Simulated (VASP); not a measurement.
# Si11AsO24 (a cell with a defect) in VASP: single point with HSE06

Aim: the single point of Si11AsO24 (a cell with a defect) with HSE06.

All numbers are computed with VASP 6.6.1; they aren't measurements. Logs are shortened: lines on timing, memory, paths and dates and some standing lists are left out, and cuts for length are marked.

## (1) The cell of the first run

The cell holds a defect, 36 atoms: a = 7.454 Å, b = 7.454 Å, c = 10.042 Å, α = 70.32°, β = 70.32°, γ = 71.37°.

## (2) Single point, HSE06

POSCAR reads:

```
Si11AsO24
1.0
   -2.5104095535      4.3481568945      5.5092742690
    5.0208191071      0.0000000000      5.5092742690
    5.0208191071      8.6963137890      0.0000000000
Si O As
11 24 1
Direct
    0.4059385079      0.9267726304      0.0367380532
    0.8727290781      0.4227404210      0.2872357531
    0.0026360971     -0.0106475597      0.2656826187
    0.4971030235      0.4957746796      0.0090369405
    0.0915962151      0.5519631226      0.4454102923
    0.5931336693      0.0695905183      0.2069990099
    0.4364496542      0.9457191665      0.5361348390
    0.9061743678      0.4284923510      0.7791489196
    0.0127060491     -0.0093316635      0.7660771500
    0.0821022124      0.5666187547      0.9581897500
    0.6049738360      0.1013719649      0.7065442721
    0.0166500634      0.5025624235      0.3299294004
    0.5596989640      0.9658653055      0.1006991669
    0.0772377070      0.7931488329      0.3846934781
    0.5645707888      0.3040556607      0.1336452142
    0.1812425865      0.0191504924      0.1158733479
    0.6462964620      0.5061746919      0.3631685952
    0.3008642654      0.4138200903      0.4539232421
    0.8170216136      0.9740670816      0.2214058986
    0.4371539827      0.6920194705      0.0657423521
    0.9361906326      0.1820724554      0.3285867593
    0.4331944412      0.0338560762      0.3633538290
    0.9166709513      0.5022503024      0.1074388205
    0.0587860216      0.4883763908      0.8333930255
    0.5570463276      1.0559733964      0.5782452091
    0.0492737257      0.8048121478      0.9060199734
    0.5902306900      0.3345441838      0.6621295731
    0.2062328379     -0.0205099704      0.6306399088
    0.6814394545      0.5112562646      0.8653915011
    0.3061515729      0.4736406001      0.9753587687
    0.8267567311      0.9803880849      0.7202723316
    0.5578572327      0.7214003138      0.5627351628
    0.9582900142      0.1889802713      0.8200778928
    0.4477411742      0.0309939612      0.8621894712
    0.9331318056      0.5249553526      0.6069842305
    0.4579576316      0.5335565394      0.5336431834
```

INCAR.step1 reads:

```
  ALGO = Normal
  EDIFF = 1E-5
  ENCUT = 520
  GGA = PE
  GGA_COMPAT = False
  ISIF = 2
  ISMEAR = -1
  LASPH = True
  LCHARG = False
  LREAL = Auto
  LWAVE = True
  NBANDS = 120
  NELECT = 194.0
  NELM = 120
  PREC = Accurate
  SIGMA = 0.01
```

INCAR.step2 reads:

```
  ALGO = Normal
  EDIFF = 1E-6
  ENCUT = 520
  GGA = PE
  GGA_COMPAT = False
  HFSCREEN = 0.2079
  ISIF = 2
  ISMEAR = -1
  ISTART = 1
  LASPH = True
  LCHARG = False
  LHFCALC = True
  LREAL = Auto
  LWAVE = False
  NBANDS = 120
  NELECT = 194.0
  NELM = 120
  PREC = Accurate
  PRECFOCK = Fast
  SIGMA = 0.01
```

KPOINTS reads:

```
Automatic mesh
0
Gamma
  1 1 1
  0.25 0.25 0.25
```

Potentials or basis: VASP PAW PBE potentials, release 64 (Si, O, As).

Launch:

```console
$ cat potpaw_PBE.64/Si/POTCAR potpaw_PBE.64/O/POTCAR potpaw_PBE.64/As/POTCAR > POTCAR
$ cp INCAR.step1 INCAR
$ mpirun -np 1 vasp_std > vasp.out
$ cp INCAR.step2 INCAR
$ mpirun -np 1 vasp_std > vasp.out
```

OUTCAR:

```text
EDIFF = 1E-6
   ENCUT = 520
   GGA = PE
   HFSCREEN = 0.2079
   ISIF = 2
   ISMEAR = -1
   ISTART = 1
   LASPH = True
   LHFCALC = True
   LREAL = Auto
   NELECT = 194.0
   NELM = 120
   PREC = Accurate
   PRECFOCK = Fast

 ion  position               nearest neighbor table
   1  0.406  0.927  0.037-  34 1.63  20 1.63  16 1.63  13 1.63   3 3.12   6 3.13  11 3.15
   2  0.873  0.423  0.287-  12 1.61  17 1.61  21 1.64  23 1.65  10 3.12   3 3.12   5 3.15
   3  0.003  0.989  0.266-  14 1.62  21 1.63  19 1.64  16 1.64   1 3.12   2 3.12   5 3.13   6 3.14

   4  0.497  0.496  0.009-  15 1.62  20 1.62  29 1.62  30 1.64   6 3.13
   5  0.092  0.552  0.445-  18 1.58  12 1.63  35 1.65  14 1.67   8 3.10   3 3.13   2 3.15
   6  0.593  0.070  0.207-  22 1.62  15 1.63  19 1.63  13 1.63   7 3.03   1 3.13   4 3.13   3 3.14

   7  0.436  0.946  0.536-  32 1.61  25 1.62  22 1.64  28 1.64   6 3.03  36 3.03  11 3.09
   8  0.906  0.428  0.779-  35 1.60  29 1.63  33 1.64  24 1.64   5 3.10  10 3.12   9 3.14
   9  0.013  0.991  0.766-  28 1.62  33 1.63  31 1.63  26 1.64  10 3.08  11 3.09   8 3.14
  10  0.082  0.567  0.958-  24 1.63  23 1.63  26 1.63  30 1.63   9 3.08   8 3.12   2 3.12
  11  0.605  0.101  0.707-  25 1.61  27 1.62  31 1.64  34 1.64   9 3.09   7 3.09   1 3.15
  12  0.017  0.503  0.330-   2 1.61   5 1.63
  13  0.560  0.966  0.101-   1 1.63   6 1.63
  14  0.077  0.793  0.385-   3 1.62   5 1.67
  15  0.565  0.304  0.134-   4 1.62   6 1.63
  16  0.181  0.019  0.116-   1 1.63   3 1.64
  17  0.646  0.506  0.363-   2 1.61  36 1.84
[... 16 lines left out ...]
  34  0.448  0.031  0.862-   1 1.63  11 1.64
  35  0.933  0.525  0.607-   8 1.60   5 1.65
  36  0.458  0.534  0.534-  17 1.84  27 1.86  32 1.92  18 2.14   7 3.03

  LATTYP: Found a base centered monoclinic cell.
 ALAT       =    12.1085522004
 B/A-ratio  =     0.7181960027
 C/A-ratio  =     0.8293013110
 COS(beta)  =    -0.4146506555

  Lattice vectors:

 A1 = (   2.5104095535,  -4.3481568945,  -5.5092742690)
 A2 = (  -5.0208191071,   0.0000000000,  -5.5092742690)
 A3 = (   5.0208191071,   8.6963137890,   0.0000000000)

Analysis of symmetry for initial positions (statically):
=====================================================================
 Subroutine PRICEL returns:
 Original cell was already a primitive cell.

 Routine SETGRP: Setting up the symmetry group for a
 base centered monoclinic supercell.

 Subroutine GETGRP returns: Found  1 space group operations
 (whereof  1 operations were pure point group operations)
 out of a pool of  4 trial point group operations.

The static configuration has the point symmetry C_1 .

Analysis of symmetry for dynamics (positions and initial velocities):
=====================================================================
 Subroutine PRICEL returns:
 Original cell was already a primitive cell.

 Routine SETGRP: Setting up the symmetry group for a
 base centered monoclinic supercell.

 Subroutine GETGRP returns: Found  1 space group operations
 (whereof  1 operations were pure point group operations)
 out of a pool of  4 trial point group operations.

The dynamic configuration has the point symmetry C_1 .

 Subroutine INISYM returns: Found  1 space group operations
 (whereof  1 operations are pure point group operations),
 and found     1 'primitive' translations

----------------------------------------------------------------------------------------

                                     Primitive cell

  volume of cell :     481.0987

  direct lattice vectors                    reciprocal lattice vectors
    -2.510409554  4.348156894  5.509274269    -0.099585344  0.057495625  0.090756055
     5.020819107  0.000000000  5.509274269     0.099585344 -0.057495625  0.090756055
     5.020819107  8.696313789  0.000000000     0.049792672  0.086243438 -0.045378028

  length of vectors
     7.453906860  7.453906860 10.041638214     0.146491124  0.146491124  0.109436768

  position of ions in fractional coordinates (direct lattice)
     0.405938508  0.926772630  0.036738053
     0.872729078  0.422740421  0.287235753
     0.002636097  0.989352440  0.265682619
     0.497103024  0.495774680  0.009036941
     0.091596215  0.551963123  0.445410292
     0.593133669  0.069590518  0.206999010
[... 28 lines left out ...]
     0.933131806  0.524955353  0.606984230
     0.457957632  0.533556539  0.533643183

  ion indices of the primitive-cell ions
   primitive index   ion index
                 1           1
                 2           2
                 3           3
                 4           4
                 5           5
                 6           6
[... 28 lines left out ...]
                35          35
                36          36

----------------------------------------------------------------------------------------

 KPOINTS: Automatic mesh

Automatic generation of k-mesh.
 Grid dimensions read from file:
 generate k-points for:    1    1    1

 Generating k-lattice:

  Cartesian coordinates                     Fractional coordinates (reciprocal lattice)
    -0.099585344  0.057495625  0.090756055     1.000000000  0.000000000  0.000000000
     0.099585344 -0.057495625  0.090756055     0.000000000  1.000000000 -0.000000000
     0.049792672  0.086243438 -0.045378028     0.000000000  0.000000000  1.000000000

  Length of vectors
     0.146491124  0.146491124  0.109436768

  Shift w.r.t. Gamma in fractional coordinates (k-lattice)
     0.250000000  0.250000000  0.250000000

 Subroutine IBZKPT returns following result:
 ===========================================

 Found      1 irreducible k-points:

 Following reciprocal coordinates:
            Coordinates               Weight
  0.250000  0.250000  0.250000      2.000000
   k-points           NKPTS =      1   k-points in BZ     NKDIM =      2   number of bands    NBANDS=    120
   number of dos      NEDOS =    301   number of ions     NIONS =     36
   total plane-waves  NPLWV = 250880
   dimension x,y,z NGX =    56 NGY =   56 NGZ =   80
   dimension x,y,z NGXF=   112 NGYF=  112 NGZF=  160
   ions per type =              11  24   1
   NGX,Y,Z   is equivalent  to a cutoff of  12.49, 12.49, 13.24 a.u.
   NGXF,Y,Z  is equivalent  to a cutoff of  24.98, 24.98, 26.49 a.u.
 SYSTEM =  unknown system
   PREC   = accura    normal or accurate (medium, high low for compatibility)
   ISTART =      1    job   : 0-new  1-cont  2-samecut
   ICHARG =      0    charge: 1-file 2-atom 10-const
   ISPIN  =      1    spin polarized calculation?
   LNONCOLLINEAR =      F non collinear calculations
   LSORBIT =      F    spin-orbit coupling
   LASPH  =      T    aspherical Exc in radial PAW
   ENCUT  =  520.0 eV  38.22 Ry    6.18 a.u.  13.86 13.86 18.67*2*pi/ulx,y,z
   NELM   =    120;   NELMIN=  2; NELMDL=  0     # of ELM steps
   EDIFF  = 0.1E-05   stopping-criterion for ELM
   LREAL  =      T    real-space projection
   EDIFFG = 0.1E-04   stopping-criterion for IOM
   NSW    =      0    number of steps for IOM
   IBRION =     -1    ionic relax: 0-MD 1-quasi-New 2-CG
   NFREE  =      0    steps in history (QN), initial steepest desc. (CG)
   ISIF   =      2    stress and relaxation
   ISYM   =      3    0-nonsym 1-usesym 2-fastsym
   POTIM  = 0.5000    time-step for ionic-motion
   TEBEG  =    0.0;   TEEND  =   0.0 temperature during run
   PSTRESS=    0.0 pullay stress
   NELECT =     194.0000    total number of electrons
   NUPDOWN=      -1.0000    fix difference up-down
   EMIN   =  10.00;   EMAX   =-10.00  energy-range for DOS
   EFERMI =   0.00;   METHOD = LEGACY
   ISMEAR =    -1;   SIGMA  =   0.01  broadening in eV -4-tet -1-fermi 0-gaus
   EFERMI_NEDOS =   21; number of points for ismear=-14 and -15
   IALGO  =     38    algorithm
   IMIX   =      1    mixing-type and parameters
     AMIX     =   0.40;   BMIX     =  1.00
     AMIX_MAG =   1.60;   BMIX_MAG =  1.00
  volume/ion in A,a.u.               =      13.36        90.18
  Fermi-wavevector in a.u.,A,eV,Ry     =   1.209476  2.285579 19.903049  1.462833
  Thomas-Fermi vector in A             =   2.345053
   LORBIT       =      0    0 simple, 1 ext, 2 COOP (PROOUT), +10 PAW based schemes
   GGA     = PE    functional components
   LHFCALC =     T    Hartree Fock is set to
   PRECFOCK=fast      Normal, Fast or Accurate (Low or Medium for compatibility)
   ENCUT4O =  -1.0   cutoff for four orbital integrals eV
   NKREDX  =     1    reduce k-point grid by
   NKREDY  =     1    reduce k-point grid by
   NKREDZ  =     1    reduce k-point grid by
   AEXX    =    0.2500 exact exchange contribution
   HFSCREEN=    0.2079 screening length (either q_TF or 0.3 A-1)
   HFSCREENC=   0.2079 screening length for correlation (either q_TF or 0.3 A-1)
   ENCUTFOCK=  -1.0 apply spherical cutoff to Coloumb kernel
   IVDW    =     0    specifies the selected vdW correction
   LEPSILON=     F    determine dielectric tensor
   LRPA    =     F    only Hartree local field effects (RPA)
 non-spin polarized calculation
  energy-cutoff  :      520.00
  volume of cell :      481.10
 maximum number of plane-waves:     12934
 NGX is ok and might be reduce to    56
  NGX = 30; NGY = 30; NGZ = 40

 number of electron     194.0000016 magnetization

 Free energy of the ion-electron system (eV)
  ---------------------------------------------------
  ext. energy  EPLUGINS =         0.00000000
  ---------------------------------------------------
  free energy    TOTEN  =      -338.55338498 eV

  energy without entropy =     -338.55338498  energy(sigma->0) =     -338.55338498

 E-fermi :   2.3979     XC(G=0):  -7.4686

 val. band max:        2.1476975852   @ k =   0.2500   0.2500   0.2500
 cond. band min:       7.3621023611   @ k =   0.2500   0.2500   0.2500
 fundamental gap:      5.2144047759
 Fermi energy:         2.3979282115

 k-point     1 :       0.2500    0.2500    0.2500
  band No.  band energies     occupation
      1     -21.4862      2.00000
      2     -21.1454      2.00000
      3     -20.9462      2.00000
      4     -20.8266      2.00000
      5     -20.7832      2.00000
      6     -20.6230      2.00000
[... 101 lines left out ...]
    108      10.2434      0.00000
    109      10.3830      0.00000
 [bands above 109 left out]

------------------------ aborting loop because EDIFF is reached ----------------------------------------

  FORCE on cell =-STRESS in cart. coord.  units (eV):
  Direction    XX          YY          ZZ          XY          YZ          ZX
  --------------------------------------------------------------------------------------
  -------------------------------------------------------------------------------------
  Total      -10.2494831     -4.8837793     -3.1677137      2.1280102      3.2510362      4.1899771
  in kB      -34.1333082    -16.2641902    -10.5492682      7.0867992     10.8267529     13.9536579
  external PRESSURE =     -20.3155888 kB  Pullay stress =       0.0000000 kB

 VOLUME and BASIS-vectors are now :
 -----------------------------------------------------------------------------
  energy-cutoff  :      520.00
  volume of cell :      481.10
      direct lattice vectors                 reciprocal lattice vectors
    -2.510409554  4.348156894  5.509274269    -0.099585344  0.057495625  0.090756055
     5.020819107  0.000000000  5.509274269     0.099585344 -0.057495625  0.090756055
     5.020819107  8.696313789  0.000000000     0.049792672  0.086243438 -0.045378028

 POSITION                                       TOTAL-FORCE (eV/Angst)
 -----------------------------------------------------------------------------------
      3.81854      2.08457      7.34227        -0.007909      0.013365     -0.015691
      1.37375      6.29266      7.13710        -0.037243      0.012631      0.090825
      6.29469      2.32192      5.46514         0.003595      0.002786     -0.001076
      1.28664      2.24007      5.47004         0.005721      0.054523      0.004702
      4.77769      4.27170      3.54554        -0.033822     -0.038912     -0.030135
     -0.10030      4.37917      3.65113        -0.001050     -0.018716      0.011388
[... 28 lines left out ...]
      3.34072      9.33593      8.03300        -0.247005      0.271370      0.106128
      4.20856      6.63200      5.46252        -0.423954      0.313271      0.448982
 -----------------------------------------------------------------------------------
    total drift:                               -0.024174     -0.017655      0.009473

  FREE ENERGIE OF THE ION-ELECTRON SYSTEM (eV)
  ---------------------------------------------------
  free  energy   TOTEN  =      -338.5533849805 eV

  energy  without entropy=     -338.5533849805  energy(sigma->0) =     -338.55338498
```

Wall time 14 min (1 thread of AMD EPYC 7R43 (Zen 3), shared host); peak memory 0.7 GiB.

What came out:

| Property | Result |
| --- | --- |
| Free energy | -338.5534 eV |
| Largest force | 0.692 eV/Å |

Forces in eV/Å, atoms in the order of the input:
```
Si  -0.008  0.013 -0.016
Si  -0.037  0.013  0.091
Si   0.004  0.003 -0.001
Si   0.006  0.055  0.005
Si  -0.034 -0.039 -0.030
Si  -0.001 -0.019  0.011
Si  -0.005 -0.024  0.062
Si   0.021 -0.027  0.031
Si   0.003  0.042  0.001
Si  -0.028 -0.020 -0.006
Si  -0.057 -0.060 -0.006
O    0.171  0.051 -0.251
O    0.306 -0.102 -0.108
O   -0.127 -0.290 -0.165
O   -0.165 -0.238 -0.156
O   -0.134  0.305 -0.129
O    0.069  0.405 -0.051
O    0.460 -0.170  0.002
O    0.307  0.047  0.132
O   -0.101 -0.247  0.134
O   -0.088 -0.345  0.099
O   -0.255  0.293  0.212
O   -0.100  0.275  0.208
O    0.286  0.010 -0.219
O    0.142  0.171 -0.256
O   -0.261 -0.275 -0.105
O   -0.139 -0.436 -0.273
O    0.016  0.221  0.001
O   -0.098  0.270 -0.126
O    0.274  0.011  0.156
O    0.348  0.072  0.191
O    0.166 -0.455 -0.226
O   -0.119 -0.326  0.062
O   -0.149  0.232  0.172
O   -0.247  0.271  0.106
As  -0.424  0.313  0.449
```

Levels at points of the mesh, in eV from the Fermi level:
```csv
k point,band 94,band 95,band 96,band 97,band 98,band 99,band 100,band 101
"(0.25, 0.25, 0.25)",-2.89,-2.60,-1.88,-0.25,4.96,5.05,5.54,6.89
```

Caveat: the k points lie up to 0.92 Å⁻¹ apart; the cell carries a net charge on a neutralising background, which shifts energy and pressure; the cell is charged against a uniform background, so pressure and absolute levels hang on convention; the PAW data sets were made with another functional, which shifts forces and pressure a little.
